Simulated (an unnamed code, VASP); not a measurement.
## AlP in two plane-wave programs

Wanted: the spread between two codes on one cell, functional and k mesh. The cell is taken from a series of runs on this material, whose earlier steps may have relaxed, scaled, displaced or heated it; both programs get it as it stands.

Main program and level: unnamed code; plane waves, with VASP 6.6.1 beside it; PBE.

## (1) The starting structure

Symmetry: I-4m2, No. 119, tetragonal system. The conventional cell has a = 4.011 Å, b = 4.011 Å, c = 5.341 Å, α = 90.00°, β = 90.00°, γ = 90.00°. Nearest to Al lie 4 P at 2.41 Å. P has 4 Al at 2.41 Å nearest. Farther neighbours are not listed.

As a file:

```cif
data_structure
_symmetry_space_group_name_H-M 'P 1'
_symmetry_Int_Tables_number 1
_cell_length_a 3.8955
_cell_length_b 3.8955
_cell_length_c 4.0110
_cell_angle_alpha 59.014
_cell_angle_beta 59.014
_cell_angle_gamma 61.971
_cell_volume 42.96
loop_
_atom_site_label
_atom_site_type_symbol
_atom_site_fract_x
_atom_site_fract_y
_atom_site_fract_z
_atom_site_occupancy
Al1 Al 0.00000 0.00000 0.00000 1
P2 P 0.75000 0.75000 0.75000 1
```

## (2) the unnamed code: zone-centre phonons, PBE, pair 1

The unnamed code runs on its PAW soft_1 files.

Second derivatives magnify differences that forces hide, and they need a tight electronic threshold.

input.yaml

```yaml
crystal:
  lattice:
    - [0.0, 2.8361858936, 2.6703496729]
    - [2.8361858936, 0.0, 2.6703496729]
    - [2.8361858936, 2.8361858936, 0.0]
  atoms:
    - { symbol: Al, position: [0.0, 0.0, 0.0] }
    - { symbol: P, position: [0.75, 0.75, 0.75] }
kpoints:
  mp_grid: { grid: [12, 12, 12] }
hamiltonian:
  xc: pbe
  pseudopotentials: { kind: paw, paw: { folder: soft_1 } }
scf:
  occupations: { method: fixed }
output:
  eigenvalues: true
phonons:
  method: dfpt
  dielectric: true
  rigid_motions: translations
```

Started as:

```
$ dft run input.yaml --threads 4 --pin off --max-ram 10240MiB --backend cpu --events-out ev --progress --plain --runs-dir out
```

Numbers of over 12 decimals in the logs are rounded to 6 here.

What it wrote:

```text
Engine: dft, aarch64-unknown-linux-gnu
Pseudopotentials: kind: paw
Pseudopotential: Al, paw, valence charge 3, recommended cutoff 420 eV (normal), soft_1/Al.paw
Pseudopotential: P, paw, valence charge 5, recommended cutoff 420 eV (normal), soft_1/P.paw
Functional definition: PBE
  parameter kappa = 0.804
  parameter beta = 0.066725
  exchange = pbe_x(kappa = kappa, mu = beta*pi^2/3)
  correlation = pbe_c(beta = beta)
Crystal: 2 atoms, lattice volume = 42.960 Å³
Basis set: ecut = 420 eV, 845 PW (Γ), exchange–correlation on 54×54×54 points (8 copies of the dense FFT grid, shifted against one another)
Bands: 8, of which v1, the nominal top of the filled ones, is band 4 counted from 1 (3 counted from 0)
Symmetry: 8 space group operations
k-points: 868 of 1728 (irreducible under 1 space group operation, time reversal used)
Non-local potential: Al, projectors of the file, l = 0: 2, l = 1: 2, l = 2: 1
Non-local potential: P, projectors of the file, l = 0: 2, l = 1: 2, l = 2: 1
PAW form: soft (Blöchl's): semilocal exchange-correlation on the pseudo side does not see the compensation charge
PAW one-centre angular grid: Al, 110 points (default); XC on 64 Gauss nodes
PAW one-centre angular grid: P, 110 points (default); XC on 64 Gauss nodes
Initial density: superposition of atomic densities (chi_scale 0.1, normalization cell, long waves kept (reshape's long-wave potential 0.00 eV rms))
Initial wavefunctions: pseudopotential atomic-orbital guess
Functional: x = pbe(κ = 0.804, μ = 0.219515), c = pbe(β = 0.066725)
SCF iter   1: F=—  HF=-1294.671154 eV  |F-HF|=—  |Δ(HF+E_count)|=         —  Δρ=4.21e-2  dr2=1.02e0  ethr=3.10e-3  ⟨swp⟩=5.3  Hψ=51304  notcnv=0  defer=1700
preconditioner: auto → none  [insulator: Δε(μ)=1.894 eV  Ē_g=9.940 eV  n_scr=8 (ndim 8)  ℏωp=16.0 eV  f_vac=0.000  ε∞_Penn≈3.6]
SCF iter   2: F=—  HF=-1294.431781 eV  |F-HF|=—  |Δ(HF+E_count)|=   2.39e-1  Δρ=1.82e-2  dr2=1.02e-1  ethr=3.10e-3  ⟨swp⟩=3.4  Hψ=19738  notcnv=0  defer=1675
SCF iter   3: F=—  HF=-1294.419023 eV  |F-HF|=—  |Δ(HF+E_count)|=   1.28e-2  Δρ=6.45e-3  dr2=1.47e-2  ethr=1.27e-3  ⟨swp⟩=1.9  Hψ=8229  notcnv=0  defer=1718
SCF iter   4: F=—  HF=-1294.417794 eV  |F-HF|=—  |Δ(HF+E_count)|=   1.23e-3  Δρ=4.56e-4  dr2=7.93e-5  ethr=1.84e-4  ⟨swp⟩=3.0  Hψ=10742  notcnv=0  defer=1732
SCF iter   5: F=—  HF=-1294.417840 eV  |F-HF|=—  |Δ(HF+E_count)|=   4.59e-5  Δρ=6.63e-5  dr2=1.39e-6  ethr=9.91e-7  ⟨swp⟩=2.1  Hψ=11966  notcnv=0  defer=1719
SCF iter   6: F=—  HF=-1294.417841 eV  |F-HF|=—  |Δ(HF+E_count)|=   1.02e-6  Δρ=1.30e-5  dr2=5.45e-8  ethr=1.74e-8  ⟨swp⟩=2.3  Hψ=10275  notcnv=0  defer=959
SCF iter   7: F=—  HF=-1294.417841 eV  |F-HF|=—  |Δ(HF+E_count)|=   1.72e-8  Δρ=8.87e-7  dr2=5.04e-10  ethr=6.82e-10  ⟨swp⟩=2.4  Hψ=10108  notcnv=0  defer=964
SCF iter   8: F=-1294.417841 eV  HF=-1294.417841 eV  |F-HF|=1.36e-12  |Δ(HF+E_count)|=  1.17e-10  Δρ=1.67e-7  dr2=7.56e-12  ethr=1.25e-12  ⟨swp⟩=10.3  Hψ=58565  notcnv=0
SCF 1 converged in 8 iterations: F = -1294.417841 eV  dr2 = 7.56e-12
  greatest PAW one-centre occupation: 0.773 electrons in one spin orbital (limit 2), on the P atom at site 1 (counted from 0), in its partial waves of l = 0
NSCF: frozen V_eff on 3 k-points
DFPT response loops at Γ: preconditioner auto → none (the input reference at scf.mixing.eps_inf says where Resta's filter doesn't serve); β = 0.50; Broyden in place of MSR1
── the response to a field inside a basis, on 12×12×12 k-points: an SCF that follows is theirs, and a resumed run solves both again ──
Bands: 5, of which v1, the nominal top of the filled ones, is band 4 counted from 1 (3 counted from 0)
k-points: 468 of 1728 (irreducible under 2 space group operations, time reversal used)
Initial density: handed on by an earlier stage of this run
Initial wavefunctions: pseudopotential atomic-orbital guess (no wavefunctions were taken with the density)
Eigensolver: Dense (468 Hₖ)
SCF iter   1: F=—  HF=-1294.417400 eV  |F-HF|=—  |Δ(HF+E_count)|=         —  Δρ=2.31e-5  dr2=4.18e-8  ethr=1.00e-1
preconditioner: auto → none  [insulator: Δε(μ)=1.449 eV  Ē_g=7.607 eV  n_scr=8 (ndim 8)  ℏωp=16.0 eV  f_vac=0.000  ε∞_Penn≈5.4]
SCF iter   2: F=-1294.417401 eV  HF=-1294.417401 eV  |F-HF|=1.08e-7  |Δ(HF+E_count)|=   3.14e-7  Δρ=1.18e-5  dr2=1.09e-8  ethr=5.22e-10
SCF 1 converged in 2 iterations: F = -1294.417401 eV  dr2 = 1.09e-8
DFPT response loops at Γ: mixed as the last ones told, above
SCF converged after 8 iterations
Free energy (F): -1294.417841 eV
Harris-Foulkes:  -1294.417841 eV  (|F-HF|=1.36e-12)
Internal energy: -1294.417841 eV  (E = F + TS)
E sigma→0 (E₀):  -1294.417841 eV
Fermi energy:    4.699795 eV
--- Per-component energies (eV) ---
  E_band       = 1.748209
  E_kinetic    = 90.471828
  E_local      = -82.163336  (includes V_loc(G=0)·N_el)
  E_nonlocal   = 42.183388
  E_hartree    = 26.009189
  E_xc         = -110.196939
  E_vxc        = -89.618484  (∫ρ·V_xc dr)
  E_paw        = -1027.575149  (= ΣΔE_a)
  E_vpaw       = -11.143559  (= ΣTr[D̂ρ^β])
  E_aug_tail   = -0.000002  (compensation charges beyond the density's cutoff)
  E_ewald      = -233.146819
  E_smearing   = -0.000000  (= −TS)
  E_closure    = 0.000000  (closes the sum)
  Σ components = -1294.417841   (vs F -1294.417841, Δ=0.00e0)
--- Band table (eV; the first three rows and the last of 868) ---
  k-point 0: bands = ["-6.6661", "4.4472", "4.4472", "4.6998", "7.3517", "8.9758", "9.0600", "9.0600"]
  k-point 1: bands = ["-6.5935", "3.8857", "4.3684", "4.5758", "7.7444", "9.0358", "9.1847", "9.2306"]
  k-point 2: bands = ["-6.3816", "2.6960", "4.1747", "4.4296", "7.8651", "9.4064", "9.4196", "9.9516"]
  k-point 867: bands = ["-5.1158", "-0.7568", "3.5813", "4.0177", "7.0634", "9.0849", "9.6711", "12.6760"]
--- Phonons (Γ-DFPT): 4 representative perturbations + reference, on 868 of 1728 k-points (Σ response iterations 12) ---
  k mesh reduced under 1 symmetry operation, with k and −k counted as one. Each operation leaves every solved perturbation unchanged. A smaller set is not considered because the run solves the response to a homogeneous field
  ASR residual: 3.706e-5 → 0.000e0 eV/Å²; symmetrization residual: 1.144e-6 eV/Å²
  ASR residual per site (eV/Å²): 1.21e-5 3.71e-5
  Γ frequencies (cm⁻¹): 0.00 0.00 0.00 406.18 411.64 411.64
  ε∞ (high-frequency dielectric tensor):
        8.355041     0.000000     0.000000
        0.000000     8.355041     0.000000
        0.000000     0.000000     8.040077
  ε⁰ (static dielectric tensor: ions relaxed, cell fixed):
       10.946955     0.000000     0.000000
        0.000000    10.946955     0.000000
        0.000000     0.000000    10.204129
  ε⁰ − ε∞ (ionic part):
        2.591914     0.000000    -0.000000
        0.000000     2.591914     0.000000
       -0.000000     0.000000     2.164052
  softest optical mode at Γ: 406.18 cm⁻¹; the repairs (sum rule, projections) moved no ω² at Γ by more than (0.63 cm⁻¹)²
  Born effective charges Z* (e; rows j = field, columns β = displacement):
    site 0:
         2.35145    0.00000    0.00000
         0.00000    2.35145    0.00000
        -0.00000    0.00000    2.12010
    site 1:
        -2.35145    0.00000    0.00000
         0.00000   -2.35145   -0.00000
         0.00000   -0.00000   -2.12010
  Z* charge neutrality: 2.025e-4 e pre-enforcement
  solved inside a basis spanned on kpoints, on 12×12×12 k-points, its susceptibility summed on 16×16×16: ε∞ is read to err by 2.3e-2, Z* by 7.6e-3 e (field_mesh: kpoints solves on kpoints); Z* is corrected for what the basis lacks
  optical modes at Γ without the LO–TO term, one row a degenerate level:
      ω (cm⁻¹)  modes    IR ((D/Å)²/amu)
        406.18      1             7.1913
        411.64      2            17.6927
  optical modes at Γ + LO–TO along q̂ = [1.0000, 0.0000, 0.0000]:
      ω (cm⁻¹)  modes    IR ((D/Å)²/amu)
        406.18      1             7.1913
        411.64      1             8.8464
        471.18      1             8.8464
  optical modes at Γ + LO–TO along q̂ = [0.0000, 1.0000, 0.0000]:
      ω (cm⁻¹)  modes    IR ((D/Å)²/amu)
        406.18      1             7.1913
        411.64      1             8.8464
        471.18      1             8.8464
  optical modes at Γ + LO–TO along q̂ = [0.0000, 0.0000, 1.0000]:
      ω (cm⁻¹)  modes    IR ((D/Å)²/amu)
        411.64      2            17.6927
        457.59      1             7.1913
```

It took 61 s on 4 threads of Arm Neoverse V1, shared host; peak memory 1.2 GiB.

(Continued in part 2 of 3.)

[Lines on the potential files, build, host, timing and source positions are cut from VASP's logs without a mark.]

[Logs are printed without paths, hosts, clocks, repeated set-up lines and the standing remarks that a program may print on its own settings, such as how far it seeks lower states.]

[Hosts, paths, dates, database ids (printed as entryN), source tags and the programs' standing remarks are cut or masked in the printed files.]

[VASP runs that did not converge can be left out without a line of their own.]
